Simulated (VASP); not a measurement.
# Y2C (R-3m) in VASP: further runs

The runs below take Y2C through single point, with PBEsol.

Program: VASP 6.6.1. These are calculated values, not measurements. Logs are shortened: lines on timing, memory, paths and dates and some standing lists are left out, and cuts for length are marked.

### 1 The cell of the first run

The structure is trigonal, space group R-3m (No. 166). Conventional cell: a = 3.552 Å, b = 3.552 Å, c = 17.964 Å, α = 90.00°, β = 90.00°, γ = 120.00°. Y (site symmetry 3m) has 3 C at 2.46 Å within 3.2 Å. C (site symmetry -3m) has 6 Y at 2.46 Å within 3.2 Å.

### 2 Single point, PBEsol (equal xx and yy strain of -2 %)

The input, INCAR:

```
  ALGO = Normal
  EDIFF = 1E-6
  ENCUT = 520
  GGA = PS
  ISIF = 2
  ISMEAR = -1
  LASPH = True
  LCHARG = False
  LREAL = False
  LWAVE = False
  NBANDS = 20
  NELM = 80
  PREC = Accurate
  SIGMA = 0.05
```

The input, KPOINTS:

```
k-points
0
Gamma
  11 11 11
```

The input, POSCAR:

```
Y2C
1.0
    1.7761708522      1.0254727196      5.9880000000
   -1.7761708522      1.0254727196      5.9880000000
    0.0000000000     -2.0509454392      5.9880000000
Y C
2 1
Direct
    0.2579300000      0.2579300000      0.2579300000
    0.7420700000      0.7420700000      0.7420700000
    0.0000000000      0.0000000000      0.0000000000
```

Potentials or basis: VASP PAW PBE potentials, release 64 (Y_sv, C).

Command:

```sh
$ cat potpaw_PBE.64/Y_sv/POTCAR potpaw_PBE.64/C/POTCAR > POTCAR
$ mpirun -np 1 vasp_std > vasp.out
```

OUTCAR:

```text
EDIFF = 1E-6
   ENCUT = 520
   GGA = PS
   ISIF = 2
   ISMEAR = -1
   LASPH = True
   LREAL = False
   NELM = 80
   PREC = Accurate

 ion  position               nearest neighbor table
   1  0.258  0.258  0.258-   3 2.46   3 2.46   3 2.46   2 3.40   2 3.40   2 3.40   2 3.87   2 3.87
                             2 3.87
   2  0.742  0.742  0.742-   3 2.46   3 2.46   3 2.46   1 3.40   1 3.40   1 3.40   1 3.87   1 3.87
                             1 3.87
   3  0.000  0.000  0.000-   2 2.46   1 2.46   2 2.46   2 2.46   1 2.46   1 2.46

  LATTYP: Found a trigonal (rhomboedric) cell.
 ALAT       =     6.3294961249
 COS(alpha) =     0.8425070214

  Lattice vectors:

 A1 = (   1.7761708522,   1.0254727196,   5.9880000000)
 A2 = (  -1.7761708522,   1.0254727196,   5.9880000000)
 A3 = (   0.0000000000,  -2.0509454392,   5.9880000000)

Analysis of symmetry for initial positions (statically):
=====================================================================
 Subroutine PRICEL returns:
 Original cell was already a primitive cell.

 Routine SETGRP: Setting up the symmetry group for a
 trigonal (rhombohedral) supercell.

 Subroutine GETGRP returns: Found 12 space group operations
 (whereof 12 operations were pure point group operations)
 out of a pool of 12 trial point group operations.

The static configuration has the point symmetry D_3d.

Analysis of symmetry for dynamics (positions and initial velocities):
=====================================================================
 Subroutine PRICEL returns:
 Original cell was already a primitive cell.

 Routine SETGRP: Setting up the symmetry group for a
 trigonal (rhombohedral) supercell.

 Subroutine GETGRP returns: Found 12 space group operations
 (whereof 12 operations were pure point group operations)
 out of a pool of 12 trial point group operations.

The dynamic configuration has the point symmetry D_3d.

 Subroutine INISYM returns: Found 12 space group operations
 (whereof 12 operations are pure point group operations),
 and found     1 'primitive' translations

----------------------------------------------------------------------------------------

                                     Primitive cell

  volume of cell :      65.4398

  direct lattice vectors                    reciprocal lattice vectors
     1.776170852  1.025472720  5.988000000     0.281504451  0.162526670  0.055666889
    -1.776170852  1.025472720  5.988000000    -0.281504451  0.162526670  0.055666889
     0.000000000 -2.050945439  5.988000000     0.000000000 -0.325053341  0.055666889

  length of vectors
     6.329496125  6.329496125  6.329496125     0.329785501  0.329785501  0.329785501

  position of ions in fractional coordinates (direct lattice)
     0.257930000  0.257930000  0.257930000
     0.742070000  0.742070000  0.742070000
     0.000000000  0.000000000  0.000000000

  ion indices of the primitive-cell ions
   primitive index   ion index
                 1           1
                 2           2
                 3           3

----------------------------------------------------------------------------------------

 KPOINTS: k-points

Automatic generation of k-mesh.
 Grid dimensions read from file:
 generate k-points for:   11   11   11

 Generating k-lattice:

  Cartesian coordinates                     Fractional coordinates (reciprocal lattice)
     0.025591314  0.014775152  0.005060626     0.090909091  0.000000000  0.000000000
    -0.025591314  0.014775152  0.005060626     0.000000000  0.090909091  0.000000000
     0.000000000 -0.029550304  0.005060626     0.000000000  0.000000000  0.090909091

  Length of vectors
     0.029980500  0.029980500  0.029980500

  Shift w.r.t. Gamma in fractional coordinates (k-lattice)
     0.000000000  0.000000000  0.000000000

 Subroutine IBZKPT returns following result:
 ===========================================

 Found    146 irreducible k-points:

 Following reciprocal coordinates:
            Coordinates               Weight
  0.000000  0.000000  0.000000      1.000000
  0.090909  0.000000 -0.000000      6.000000
  0.181818 -0.000000 -0.000000      6.000000
  0.272727  0.000000  0.000000      6.000000
  0.363636 -0.000000 -0.000000      6.000000
  0.454545  0.000000 -0.000000      6.000000
[... 16 lines left out ...]
 -0.272727  0.181818  0.000000     12.000000
 -0.181818  0.181818  0.000000      6.000000
 [... further k-points ...]
   k-points           NKPTS =    146   k-points in BZ     NKDIM =    146   number of bands    NBANDS=     20
   number of dos      NEDOS =    301   number of ions     NIONS =      3
   total plane-waves  NPLWV = 110592
   dimension x,y,z NGX =    48 NGY =   48 NGZ =   48
   dimension x,y,z NGXF=    96 NGYF=   96 NGZF=   96
   ions per type =               2   1
   NGX,Y,Z   is equivalent  to a cutoff of  12.61, 12.61, 12.61 a.u.
   NGXF,Y,Z  is equivalent  to a cutoff of  25.21, 25.21, 25.21 a.u.
 SYSTEM =  unknown system
   PREC   = accura    normal or accurate (medium, high low for compatibility)
   ISTART =      0    job   : 0-new  1-cont  2-samecut
   ICHARG =      2    charge: 1-file 2-atom 10-const
   ISPIN  =      1    spin polarized calculation?
   LNONCOLLINEAR =      F non collinear calculations
   LSORBIT =      F    spin-orbit coupling
   LASPH  =      T    aspherical Exc in radial PAW
   ENCUT  =  520.0 eV  38.22 Ry    6.18 a.u.  11.77 11.77 11.77*2*pi/ulx,y,z
   NELM   =     80;   NELMIN=  2; NELMDL= -5     # of ELM steps
   EDIFF  = 0.1E-05   stopping-criterion for ELM
   LREAL  =      F    real-space projection
   EDIFFG = 0.1E-04   stopping-criterion for IOM
   NSW    =      0    number of steps for IOM
   IBRION =     -1    ionic relax: 0-MD 1-quasi-New 2-CG
   NFREE  =      0    steps in history (QN), initial steepest desc. (CG)
   ISIF   =      2    stress and relaxation
   ISYM   =      2    0-nonsym 1-usesym 2-fastsym
   POTIM  = 0.5000    time-step for ionic-motion
   TEBEG  =    0.0;   TEEND  =   0.0 temperature during run
   PSTRESS=    0.0 pullay stress
   NELECT =      26.0000    total number of electrons
   NUPDOWN=      -1.0000    fix difference up-down
   EMIN   =  10.00;   EMAX   =-10.00  energy-range for DOS
   EFERMI =   0.00;   METHOD = LEGACY
   ISMEAR =    -1;   SIGMA  =   0.05  broadening in eV -4-tet -1-fermi 0-gaus
   EFERMI_NEDOS =   21; number of points for ismear=-14 and -15
   IALGO  =     38    algorithm
   IMIX   =      4    mixing-type and parameters
     AMIX     =   0.40;   BMIX     =  1.00
     AMIX_MAG =   1.60;   BMIX_MAG =  1.00
  volume/ion in A,a.u.               =      21.81       147.20
  Fermi-wavevector in a.u.,A,eV,Ry     =   1.203516  2.274316 19.707379  1.448452
  Thomas-Fermi vector in A             =   2.339267
   LORBIT       =      0    0 simple, 1 ext, 2 COOP (PROOUT), +10 PAW based schemes
   GGA     = PS    functional components
   LHFCALC =     F    Hartree Fock is set to
   AEXX    =    0.0000 exact exchange contribution
   IVDW    =     0    specifies the selected vdW correction
   LEPSILON=     F    determine dielectric tensor
   LRPA    =     F    only Hartree local field effects (RPA)
 non-spin polarized calculation
  energy-cutoff  :      520.00
  volume of cell :       65.44
 maximum number of plane-waves:      1804
   NGX = 23   NGY = 23   NGZ = 23

 number of electron      26.0000000 magnetization

 Free energy of the ion-electron system (eV)
  ---------------------------------------------------
  ext. energy  EPLUGINS =         0.00000000
  ---------------------------------------------------
  free energy    TOTEN  =       -24.27032381 eV

  energy without entropy =      -24.24654293  energy(sigma->0) =      -24.25843337

 E-fermi :   3.4018     XC(G=0): -10.1518

 val. band max:        3.3968756446   @ k =  -0.3636   0.2727   0.0000
 cond. band min:       3.4056496697   @ k =  -0.4545   0.2727   0.0000
 fundamental gap:      0.0087740251
 Fermi energy:         3.4017874154

 k-point     1 :       0.0000    0.0000    0.0000
  band No.  band energies     occupation
      1     -38.3677      2.00000
      2     -38.2859      2.00000
      3     -18.8039      2.00000
      4     -18.1929      2.00000
      5     -18.1929      2.00000
      6     -18.1183      2.00000
[... 12 lines left out ...]
     19       7.6660      0.00000
     20       8.3741      0.00000

 k-point     2 :       0.0909    0.0000   -0.0000
  band No.  band energies     occupation
      1     -38.3618      2.00000
      2     -38.2832      2.00000
      3     -18.7864      2.00000
      4     -18.2422      2.00000
      5     -18.2053      2.00000
      6     -18.1626      2.00000
[... 12 lines left out ...]
     19       7.9789      0.00000
     20       8.6263      0.00000

 k-point     3 :       0.1818   -0.0000   -0.0000
  band No.  band energies     occupation
      1     -38.3458      2.00000
      2     -38.2763      2.00000
      3     -18.7403      2.00000
      4     -18.3664      2.00000
      5     -18.2741      2.00000
      6     -18.2378      2.00000
[... 12 lines left out ...]
     19       7.7573      0.00000
     20       8.6566      0.00000

 k-point     4 :       0.2727    0.0000    0.0000
  band No.  band energies     occupation
      1     -38.3237      2.00000
      2     -38.2683      2.00000
      3     -18.6944      2.00000
      4     -18.5170      2.00000
      5     -18.3958      2.00000
      6     -18.2790      2.00000
[... 12 lines left out ...]
     19       8.0083      0.00000
     20       8.5969      0.00000

 k-point     5 :       0.3636   -0.0000   -0.0000
  band No.  band energies     occupation
      1     -38.3010      2.00000
      2     -38.2632      2.00000
      3     -18.7268      2.00000
      4     -18.6265      2.00000
      5     -18.4339      2.00000
      6     -18.3159      2.00000
[... 12 lines left out ...]
     19       8.5965      0.00000
     20       8.7723      0.00000

 k-point     6 :       0.4545    0.0000   -0.0000
  band No.  band energies     occupation
      1     -38.2845      2.00000
      2     -38.2632      2.00000
      3     -18.7917      2.00000
      4     -18.6853      2.00000
      5     -18.3873      2.00000
      6     -18.3373      2.00000
[... 12 lines left out ...]
     19       8.8235      0.00000
     20       9.0854      0.00000

 k-point     7 :       0.0909    0.0909   -0.0000
  band No.  band energies     occupation
      1     -38.3616      2.00000
      2     -38.2834      2.00000
      3     -18.7838      2.00000
      4     -18.2405      2.00000
      5     -18.2082      2.00000
      6     -18.1661      2.00000
[... 12 lines left out ...]
     19       7.8700      0.00000
     20       8.6617      0.00000
[... 277 lines left out ...]
 k-point    20 :       0.4545    0.1818   -0.0000
  band No.  band energies     occupation
      1     -38.2918      2.00000
      2     -38.2623      2.00000
      3     -18.7194      2.00000
      4     -18.6125      2.00000
      5     -18.4757      2.00000
      6     -18.3374      2.00000
[... 12 lines left out ...]
     19       8.7773      0.00000
     20       9.2409      0.00000

 k-point    21 :      -0.4545    0.1818   -0.0000
  band No.  band energies     occupation
      1     -38.2774      2.00000
      2     -38.2628      2.00000
      3     -18.7480      2.00000
      4     -18.6507      2.00000
      5     -18.4756      2.00000
      6     -18.3964      2.00000
[... 12 lines left out ...]
     19       8.6796      0.00000
     20       9.0791      0.00000

 k-point    22 :      -0.3636    0.1818    0.0000
  band No.  band energies     occupation
      1     -38.2790      2.00000
      2     -38.2611      2.00000
      3     -18.7433      2.00000
      4     -18.6481      2.00000
      5     -18.4837      2.00000
      6     -18.3972      2.00000
[... 12 lines left out ...]
     19       8.7673      0.00000
     20       9.3396      0.00000

 k-point    23 :      -0.2727    0.1818    0.0000
  band No.  band energies     occupation
      1     -38.2941      2.00000
      2     -38.2599      2.00000
      3     -18.7080      2.00000
      4     -18.6054      2.00000
      5     -18.4949      2.00000
      6     -18.3475      2.00000
[... 12 lines left out ...]
     19       8.8383      0.00000
     20       9.6504      0.00000

 k-point    24 :      -0.1818    0.1818    0.0000
  band No.  band energies     occupation
      1     -38.3136      2.00000
      2     -38.2638      2.00000
      3     -18.6878      2.00000
      4     -18.5266      2.00000
      5     -18.4746      2.00000
      6     -18.2946      2.00000
[... 12 lines left out ...]
     19       8.3619      0.00000
     20       9.3069      0.00000

 [... further k-points ...]

------------------------ aborting loop because EDIFF is reached ----------------------------------------

  FORCE on cell =-STRESS in cart. coord.  units (eV):
  Direction    XX          YY          ZZ          XY          YZ          ZX
  --------------------------------------------------------------------------------------
  -------------------------------------------------------------------------------------
  Total        0.1597928      0.1597928      0.0233909      0.0000000      0.0000000      0.0000000
  in kB        3.9122447      3.9122447      0.5726851      0.0000000      0.0000000      0.0000000
  external PRESSURE =       2.7990582 kB  Pullay stress =       0.0000000 kB

 VOLUME and BASIS-vectors are now :
 -----------------------------------------------------------------------------
  energy-cutoff  :      520.00
  volume of cell :       65.44
      direct lattice vectors                 reciprocal lattice vectors
     1.776170852  1.025472720  5.988000000     0.281504451  0.162526670  0.055666889
    -1.776170852  1.025472720  5.988000000    -0.281504451  0.162526670  0.055666889
     0.000000000 -2.050945439  5.988000000     0.000000000 -0.325053341  0.055666889

 POSITION                                       TOTAL-FORCE (eV/Angst)
 -----------------------------------------------------------------------------------
      0.00000      0.00000      4.63345        -0.000000      0.000000      0.398498
      0.00000      0.00000     13.33055        -0.000000     -0.000000     -0.398498
      0.00000      0.00000      0.00000         0.000000      0.000000      0.000000
 -----------------------------------------------------------------------------------
    total drift:                                0.000000      0.000000     -0.000000

  FREE ENERGIE OF THE ION-ELECTRON SYSTEM (eV)
  ---------------------------------------------------
  free  energy   TOTEN  =       -24.2703238062 eV

  energy  without entropy=      -24.2465429253  energy(sigma->0) =      -24.25843337
```

Wall time 12 min (1 thread of Intel Xeon 8259CL, shared host); peak memory 0.47 GiB.

What came out:

| Quantity | Value |
| --- | --- |
| Free energy | -24.2703 eV |
| Pressure | 0.3 GPa |
| Largest force | 0.398 eV/Å |
| Band gap on the k mesh | zero (bands 13 and 14 overlap by 0.35 eV) |

Forces in eV/Å, atoms in the order of the input:
```
Y    0.000  0.000  0.398
Y    0.000  0.000 -0.398
C    0.000  0.000  0.000
```

Levels at points of the mesh, in eV from the Fermi level:
| k point | band 9 | band 10 | band 11 | band 12 | band 13 | band 14 | band 15 | band 16 | band 17 | band 18 |
| --- | --- | --- | --- | --- | --- | --- | --- | --- | --- | --- |
| (0.00, 0.00, 0.00) | -9.16 | -3.44 | -1.90 | -1.23 | -1.23 | 2.15 | 2.23 | 2.23 | 4.10 | 4.10 |

Caveat: the cell differs from its parent crystal (equal xx and yy strain of -2 %); the PAW data sets were made with another functional, which shifts forces and pressure a little.

(Continued in part 2 of 2.)
